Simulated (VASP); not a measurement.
# BiF3 (Fm-3m) in VASP: a series of runs

Runs on BiF3. Level: PBE. Tasks: density of states, electric field gradients.

All numbers are computed with VASP 6.6.1; they aren't measurements. Logs are shortened: lines on timing, memory, paths and dates and some standing lists are left out, and cuts for length are marked.

### Step 1. The crystal as given

It takes space group Fm-3m (No. 225, cubic). Conventional cell: a = 5.785 Å, b = 5.785 Å, c = 5.785 Å, α = 90.00°, β = 90.00°, γ = 90.00°. Bi (site symmetry m-3m) has 8 F at 2.51 Å as nearest neighbours. F (site symmetry m-3m) has 8 F at 2.51 Å as nearest neighbours. Around F (site symmetry -43m) lie 4 Bi at 2.51 Å and 4 F at 2.51 Å.

### Step 2. Density of states, PBE

POSCAR

```
BiF3
1.0
    0.0000000000      2.8926500000      2.8926500000
    2.8926500000      0.0000000000      2.8926500000
    2.8926500000      2.8926500000      0.0000000000
Bi F
1 3
Direct
    0.0000000000      0.0000000000      0.0000000000
    0.5000000000      0.5000000000      0.5000000000
    0.2500000000      0.2500000000      0.2500000000
    0.7500000000      0.7500000000      0.7500000000
```

INCAR.step1

```
PREC     = Accurate       # precision mode
ENCUT    = 520            # plane-wave cutoff, eV
EDIFF    = 1E-7           # SCF threshold, eV
ISMEAR   = -1             # smearing method
SIGMA    = 0.01           # smearing width, eV
LREAL    = False          # projectors in reciprocal space
LASPH    = True           # aspherical terms in the spheres
NELM     = 100            # most SCF steps
ALGO     = Normal         # electronic algorithm
ISIF     = 2              # what is computed and relaxed
LWAVE    = False          # write WAVECAR
LCHARG   = True           # write CHGCAR
GGA      = PE             # functional
NBANDS   = 26             # bands
```

KPOINTS.step1

```
regular mesh
0
Gamma
  8 8 8
```

INCAR.step2

```
PREC     = Accurate       # precision mode
ENCUT    = 520            # plane-wave cutoff, eV
EDIFF    = 1E-7           # SCF threshold, eV
ISMEAR   = -5             # smearing method
SIGMA    = 0.01           # smearing width, eV
LREAL    = False          # projectors in reciprocal space
LASPH    = True           # aspherical terms in the spheres
NELM     = 100            # most SCF steps
ALGO     = Normal         # electronic algorithm
ISIF     = 2              # what is computed and relaxed
LWAVE    = False          # write WAVECAR
LCHARG   = False          # write CHGCAR
GGA      = PE             # functional
LORBIT   = 10             # projections on sites
NEDOS    = 1001           # points of the DOS
ICHARG   = 11             # starting density
```

KPOINTS.step2

```
regular mesh
0
Gamma
  12 12 12
```

Potentials or basis: VASP PAW PBE potentials, release 64 (Bi_d, F).

Launch:

```sh
$ cat potpaw_PBE.64/Bi_d/POTCAR potpaw_PBE.64/F/POTCAR > POTCAR
$ cp INCAR.step1 INCAR
$ cp KPOINTS.step1 KPOINTS
$ mpirun -np 1 vasp_std > vasp.out
$ cp INCAR.step2 INCAR
$ cp KPOINTS.step2 KPOINTS
$ mpirun -np 1 vasp_std > vasp.out
```

OUTCAR:

```text
PREC = Accurate
   ENCUT = 520
   EDIFF = 1E-7
   ISMEAR = -5
   LREAL = False
   LASPH = True
   NELM = 100
   ISIF = 2
   GGA = PE
   LORBIT = 10
   ICHARG = 11

 ion  position               nearest neighbor table
   1  0.000  0.000  0.000-   3 2.51   4 2.51   4 2.51   4 2.51   4 2.51   3 2.51   3 2.51   3 2.51
                             2 2.89   2 2.89   2 2.89   2 2.89   2 2.89   2 2.89
   2  0.500  0.500  0.500-   1 2.89   1 2.89   1 2.89   1 2.89   1 2.89   1 2.89
   3  0.250  0.250  0.250-   1 2.51   1 2.51   1 2.51   1 2.51
   4  0.750  0.750  0.750-   1 2.51   1 2.51   1 2.51   1 2.51

  LATTYP: Found a face centered cubic cell.
 ALAT       =     5.7853000000

  Lattice vectors:

 A1 = (   0.0000000000,   2.8926500000,   2.8926500000)
 A2 = (   2.8926500000,   0.0000000000,   2.8926500000)
 A3 = (   2.8926500000,   2.8926500000,   0.0000000000)

Analysis of symmetry for initial positions (statically):
=====================================================================
 Subroutine PRICEL returns:
 Original cell was already a primitive cell.

 Routine SETGRP: Setting up the symmetry group for a
 face centered cubic supercell.

 Subroutine GETGRP returns: Found 48 space group operations
 (whereof 48 operations were pure point group operations)
 out of a pool of 48 trial point group operations.

The static configuration has the point symmetry O_h .

Analysis of symmetry for dynamics (positions and initial velocities):
=====================================================================
 Subroutine PRICEL returns:
 Original cell was already a primitive cell.

 Routine SETGRP: Setting up the symmetry group for a
 face centered cubic supercell.

 Subroutine GETGRP returns: Found 48 space group operations
 (whereof 48 operations were pure point group operations)
 out of a pool of 48 trial point group operations.

The dynamic configuration has the point symmetry O_h .

 Subroutine INISYM returns: Found 48 space group operations
 (whereof 48 operations are pure point group operations),
 and found     1 'primitive' translations

----------------------------------------------------------------------------------------

                                     Primitive cell

  volume of cell :      48.4081

  direct lattice vectors                    reciprocal lattice vectors
     0.000000000  2.892650000  2.892650000    -0.172851883  0.172851883  0.172851883
     2.892650000  0.000000000  2.892650000     0.172851883 -0.172851883  0.172851883
     2.892650000  2.892650000  0.000000000     0.172851883  0.172851883 -0.172851883

  length of vectors
     4.090824861  4.090824861  4.090824861     0.299388244  0.299388244  0.299388244

  position of ions in fractional coordinates (direct lattice)
     0.000000000  0.000000000  0.000000000
     0.500000000  0.500000000  0.500000000
     0.250000000  0.250000000  0.250000000
     0.750000000  0.750000000  0.750000000

  ion indices of the primitive-cell ions
   primitive index   ion index
                 1           1
                 2           2
                 3           3
                 4           4

----------------------------------------------------------------------------------------

 KPOINTS: regular mesh

Automatic generation of k-mesh.
 Grid dimensions read from file:
 generate k-points for:   12   12   12

 Generating k-lattice:

  Cartesian coordinates                     Fractional coordinates (reciprocal lattice)
    -0.014404324  0.014404324  0.014404324     0.083333333  0.000000000  0.000000000
     0.014404324 -0.014404324  0.014404324     0.000000000  0.083333333  0.000000000
     0.014404324  0.014404324 -0.014404324     0.000000000  0.000000000  0.083333333

  Length of vectors
     0.024949020  0.024949020  0.024949020

  Shift w.r.t. Gamma in fractional coordinates (k-lattice)
     0.000000000  0.000000000  0.000000000

 TETIRR: Found    247 inequivalent tetrahedra from    10368

 Subroutine IBZKPT returns following result:
 ===========================================

 Found     72 irreducible k-points:

 Following reciprocal coordinates:
            Coordinates               Weight
  0.000000  0.000000  0.000000      1.000000
  0.083333  0.000000  0.000000      8.000000
  0.166667  0.000000  0.000000      8.000000
  0.250000  0.000000  0.000000      8.000000
  0.333333  0.000000  0.000000      8.000000
  0.416667  0.000000  0.000000      8.000000
[... 16 lines left out ...]
  0.500000  0.166667  0.000000     24.000000
 -0.416667  0.166667  0.000000     24.000000
 [... further k-points ...]
   k-points           NKPTS =     72   k-points in BZ     NKDIM =     72   number of bands    NBANDS=     22
   number of dos      NEDOS =   1001   number of ions     NIONS =      4
   total plane-waves  NPLWV =  27000
   dimension x,y,z NGX =    30 NGY =   30 NGZ =   30
   dimension x,y,z NGXF=    60 NGYF=   60 NGZF=   60
   ions per type =               1   3
   NGX,Y,Z   is equivalent  to a cutoff of  12.19, 12.19, 12.19 a.u.
   NGXF,Y,Z  is equivalent  to a cutoff of  24.38, 24.38, 24.38 a.u.
 SYSTEM =  unknown system
   PREC   = accura    normal or accurate (medium, high low for compatibility)
   ISTART =      0    job   : 0-new  1-cont  2-samecut
   ICHARG =     11    charge: 1-file 2-atom 10-const
   ISPIN  =      1    spin polarized calculation?
   LNONCOLLINEAR =      F non collinear calculations
   LSORBIT =      F    spin-orbit coupling
   LASPH  =      T    aspherical Exc in radial PAW
   ENCUT  =  520.0 eV  38.22 Ry    6.18 a.u.   7.61  7.61  7.61*2*pi/ulx,y,z
   NELM   =    100;   NELMIN=  2; NELMDL=  0     # of ELM steps
   EDIFF  = 0.1E-06   stopping-criterion for ELM
   LREAL  =      F    real-space projection
   EDIFFG = 0.1E-05   stopping-criterion for IOM
   NSW    =      0    number of steps for IOM
   IBRION =     -1    ionic relax: 0-MD 1-quasi-New 2-CG
   NFREE  =      0    steps in history (QN), initial steepest desc. (CG)
   ISIF   =      2    stress and relaxation
   ISYM   =      2    0-nonsym 1-usesym 2-fastsym
   POTIM  = 0.5000    time-step for ionic-motion
   TEBEG  =    0.0;   TEEND  =   0.0 temperature during run
   PSTRESS=    0.0 pullay stress
   NELECT =      36.0000    total number of electrons
   NUPDOWN=      -1.0000    fix difference up-down
   EMIN   =  10.00;   EMAX   =-10.00  energy-range for DOS
   EFERMI =   0.00;   METHOD = LEGACY
   ISMEAR =    -5;   SIGMA  =   0.01  broadening in eV -4-tet -1-fermi 0-gaus
   EFERMI_NEDOS =   21; number of points for ismear=-14 and -15
   IALGO  =     38    algorithm
   IMIX   =      4    mixing-type and parameters
     AMIX     =   0.40;   BMIX     =  1.00
     AMIX_MAG =   1.60;   BMIX_MAG =  1.00
  volume/ion in A,a.u.               =      12.10        81.67
  Fermi-wavevector in a.u.,A,eV,Ry     =   1.483212  2.802863 29.931683  2.199917
  Thomas-Fermi vector in A             =   2.596901
   LORBIT       =     10    0 simple, 1 ext, 2 COOP (PROOUT), +10 PAW based schemes
   GGA     = PE    functional components
   LHFCALC =     F    Hartree Fock is set to
   AEXX    =    0.0000 exact exchange contribution
   IVDW    =     0    specifies the selected vdW correction
   LEPSILON=     F    determine dielectric tensor
   LRPA    =     F    only Hartree local field effects (RPA)
 non-spin polarized calculation
 Fermi weights with tetrahedron method with Bloechl corrections
  energy-cutoff  :      520.00
  volume of cell :       48.41
 maximum number of plane-waves:      1323

 number of electron      35.9999963 magnetization

 Free energy of the ion-electron system (eV)
  ---------------------------------------------------
  ext. energy  EPLUGINS =         0.00000000
  ---------------------------------------------------
  free energy    TOTEN  =       -18.00058604 eV

  energy without entropy =      -18.00058604  energy(sigma->0) =      -18.00058604

 E-fermi :   4.2933     XC(G=0): -11.2554

 val. band max:        4.2898157756   @ k =  -0.2500   0.5000   0.2500
 cond. band min:       8.3193962354   @ k =   0.3333   0.3333   0.0000
 fundamental gap:      4.0295804597
 Fermi energy:         4.2932758670

 k-point     1 :       0.0000    0.0000    0.0000
  band No.  band energies     occupation
      1     -17.8158      2.00000
      2     -17.5150      2.00000
      3     -17.5150      2.00000
      4     -17.5150      2.00000
      5     -17.4764      2.00000
      6     -17.4764      2.00000
[... 14 lines left out ...]
     21      10.1613      0.00000
     22      18.0608      0.00000

 k-point     2 :       0.0833    0.0000    0.0000
  band No.  band energies     occupation
      1     -17.7916      2.00000
      2     -17.5556      2.00000
      3     -17.5135      2.00000
      4     -17.5135      2.00000
      5     -17.4765      2.00000
      6     -17.4765      2.00000
[... 14 lines left out ...]
     21      10.1396      0.00000
     22      18.1898      0.00000

 k-point     3 :       0.1667    0.0000    0.0000
  band No.  band energies     occupation
      1     -17.7659      2.00000
      2     -17.5995      2.00000
      3     -17.5100      2.00000
      4     -17.5100      2.00000
      5     -17.4764      2.00000
      6     -17.4764      2.00000
[... 14 lines left out ...]
     21      10.0871      0.00000
     22      18.5416      0.00000
[... 476 lines left out ...]
 k-point    23 :       0.5000    0.1667    0.0000
  band No.  band energies     occupation
      1     -17.9812      2.00000
      2     -17.6731      2.00000
      3     -17.4956      2.00000
      4     -17.4938      2.00000
      5     -17.4668      2.00000
      6     -16.9922      2.00000
[... 14 lines left out ...]
     21      10.2347      0.00000
     22      18.9978      0.00000

 k-point    24 :      -0.4167    0.1667    0.0000
  band No.  band energies     occupation
      1     -17.9813      2.00000
      2     -17.6877      2.00000
      3     -17.4960      2.00000
      4     -17.4910      2.00000
      5     -17.4697      2.00000
      6     -16.9397      2.00000
[... 14 lines left out ...]
     21      10.0887      0.00000
     22      19.0318      0.00000

 [... further k-points ...]

------------------------ aborting loop because EDIFF is reached ----------------------------------------

  FORCE on cell =-STRESS in cart. coord.  units (eV):
  Direction    XX          YY          ZZ          XY          YZ          ZX
  --------------------------------------------------------------------------------------
  -------------------------------------------------------------------------------------
  Total       -0.0496026     -0.0496026     -0.0496026     -0.0000000     -0.0000000      0.0000000
  in kB       -1.6417137     -1.6417137     -1.6417137     -0.0000000     -0.0000000      0.0000000
  external PRESSURE =      -1.6417137 kB  Pullay stress =       0.0000000 kB

 VOLUME and BASIS-vectors are now :
 -----------------------------------------------------------------------------
  energy-cutoff  :      520.00
  volume of cell :       48.41
      direct lattice vectors                 reciprocal lattice vectors
     0.000000000  2.892650000  2.892650000    -0.172851883  0.172851883  0.172851883
     2.892650000  0.000000000  2.892650000     0.172851883 -0.172851883  0.172851883
     2.892650000  2.892650000  0.000000000     0.172851883  0.172851883 -0.172851883

 POSITION                                       TOTAL-FORCE (eV/Angst)
 -----------------------------------------------------------------------------------
      0.00000      0.00000      0.00000        -0.000000     -0.000000     -0.000000
      2.89265      2.89265      2.89265        -0.000000     -0.000000     -0.000000
      1.44633      1.44633      1.44633        -0.000000     -0.000000      0.000000
      4.33898      4.33898      4.33898         0.000000      0.000000     -0.000000
 -----------------------------------------------------------------------------------
    total drift:                                0.000000     -0.000000      0.000000

  FREE ENERGIE OF THE ION-ELECTRON SYSTEM (eV)
  ---------------------------------------------------
  free  energy   TOTEN  =       -18.0005860419 eV

  energy  without entropy=      -18.0005860419  energy(sigma->0) =      -18.00058604

 total charge

# of ion       s       p       d       tot
------------------------------------------
    1        1.714   0.526   9.985  12.224
    2        1.741   4.327   0.000   6.068
    3        1.747   4.331   0.000   6.078
    4        1.747   4.331   0.000   6.078
--------------------------------------------------
tot          6.950  13.515   9.985  30.449
```

It took 81 s on 1 thread of Intel Xeon Platinum 8488C (Sapphire Rapids), shared host; peak memory 0.19 GiB.

Results:

* Valence electrons inside the program's atomic spheres: Bi 12.22; F 6.07, 6.08

Levels at points of the mesh, in eV from the valence-band top:
| k point | band 14 | band 15 | band 16 | band 17 | band 18 | band 19 | band 20 | band 21 | band 22 |
| --- | --- | --- | --- | --- | --- | --- | --- | --- | --- |
| (0.00, 0.00, 0.00) | -2.83 | -2.83 | -1.08 | -1.08 | -1.08 | 5.87 | 5.87 | 5.87 | 13.77 |
| (0.50, 0.00, 0.00) | -3.32 | -1.21 | -0.31 | -0.30 | -0.30 | 4.62 | 5.67 | 5.67 | 15.73 |
| (0.50, 0.50, 0.00) | -2.10 | -1.62 | -1.41 | -0.14 | -0.14 | 4.63 | 6.76 | 6.76 | 13.16 |

States per cell in windows of 1 eV (zero at the valence-band top; states under -8 eV left out):
| from (eV) | total | F2_p | F3_p | F4_p | Bi1_p | Bi1_s | Bi1_d |
| --- | --- | --- | --- | --- | --- | --- | --- |
| -8.0 | 0.06 | 0.00 | 0.00 | 0.00 | 0.00 | 0.04 | 0.00 |
| -7.0 | 0.00 | 0.00 | 0.00 | 0.00 | 0.00 | 0.00 | 0.00 |
| -6.0 | 0.01 | 0.00 | 0.00 | 0.00 | 0.00 | 0.00 | 0.00 |
| -5.0 | 2.81 | 0.17 | 0.74 | 0.74 | 0.23 | 0.00 | 0.01 |
| -4.0 | 3.30 | 0.21 | 0.96 | 0.96 | 0.17 | 0.02 | 0.03 |
| -3.0 | 4.14 | 0.13 | 1.52 | 1.52 | 0.04 | 0.01 | 0.04 |
| -2.0 | 1.79 | 0.19 | 0.51 | 0.51 | 0.01 | 0.25 | 0.01 |
| -1.0 | 6.12 | 3.74 | 0.52 | 0.52 | 0.06 | 0.07 | 0.02 |
| 0.0 | 0.00 | 0.00 | 0.00 | 0.00 | 0.00 | 0.00 | 0.00 |
| 1.0 | 0.00 | 0.00 | 0.00 | 0.00 | 0.00 | 0.00 | 0.00 |
| 2.0 | 0.00 | 0.00 | 0.00 | 0.00 | 0.00 | 0.00 | 0.00 |
| 3.0 | 0.00 | 0.00 | 0.00 | 0.00 | 0.00 | 0.00 | 0.00 |
| 4.0 | 1.48 | 0.08 | 0.08 | 0.08 | 0.74 | 0.01 | 0.00 |
| 5.0 | 2.67 | 0.15 | 0.19 | 0.19 | 1.44 | 0.00 | 0.00 |
| 6.0 | 1.91 | 0.08 | 0.17 | 0.17 | 1.06 | 0.00 | 0.00 |
| 7.0 | 0.00 | 0.00 | 0.00 | 0.00 | 0.00 | 0.00 | 0.00 |

Caveat: spin-orbit coupling is left out, which moves the levels of the heavy elements.

[end of part 1 of 2]
